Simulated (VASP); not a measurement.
Write the native input for VASP 6.6.1 that does the following.

| Quantity | Value |
| --- | --- |
| Task | single point |
| Functional | PBEsol |
| Potentials or basis | VASP PAW PBE potentials, release 64 (Mn_pv, Re) |
| Cutoff | 520 eV |
| k mesh | 12 × 12 × 12 |
| Occupations | gaussian, width 0.1 eV |
| Spin | collinear spin, ferromagnetic start |
| Starting moments | [4.0, 4.0, 4.0, 0.0] μB |
| Dipole correction | no |
| Further INCAR settings | ALGO = Normal; EDIFF = 1e-06; NBANDS = 35 |

The structure of Mn3Re lies in POSCAR:

```
Mn3Re
1.0
    0.0000000000      2.9109220000      2.9109220000
    2.9109220000      0.0000000000      2.9109220000
    2.9109220000      2.9109220000      0.0000000000
Mn Re
3 1
Direct
    0.2500000000      0.2500000000      0.2500000000
    0.7500000000      0.7500000000      0.7500000000
    0.5000000000      0.5000000000      0.5000000000
    0.0000000000      0.0000000000      0.0000000000
```

One way to write it, as run:

INCAR

```
  PREC = Accurate
  ENCUT = 520
  EDIFF = 1E-6
  ISMEAR = 0
  SIGMA = 0.1
  LREAL = False
  LASPH = True
  NELM = 150
  ALGO = Normal
  ISIF = 2
  LWAVE = False
  LCHARG = False
  ISPIN = 2
  MAGMOM = 4 4 4 0
  LORBIT = 11
  LMAXMIX = 4
  GGA = PS
  NBANDS = 35
```

KPOINTS

```
regular mesh
0
Gamma
  12 12 12
```

Potentials or basis: VASP PAW PBE potentials, release 64 (Mn_pv, Re).

Command:

```bash
$ cat potpaw_PBE.64/Mn_pv/POTCAR potpaw_PBE.64/Re/POTCAR > POTCAR
$ mpirun -np 1 vasp_std > vasp.out
```

It gave:

The pressure is -11.3 GPa. The net moment is 3.78 μB per cell, the site moments are Mn +0.59, +2.61 (each value once); Re -0.09 μB and the valence electrons inside the program's atomic spheres are Mn 11.93, 11.79 (each value once); Re 6.09.

Caveat: the cell stands under tension; the PAW data sets were made with another functional, which shifts forces and pressure a little.

Wall time 8 min on 1 thread of AMD EPYC 7R43 64-Core Processor (Zen 3), with other jobs on the host, peak memory 0.3 GiB.
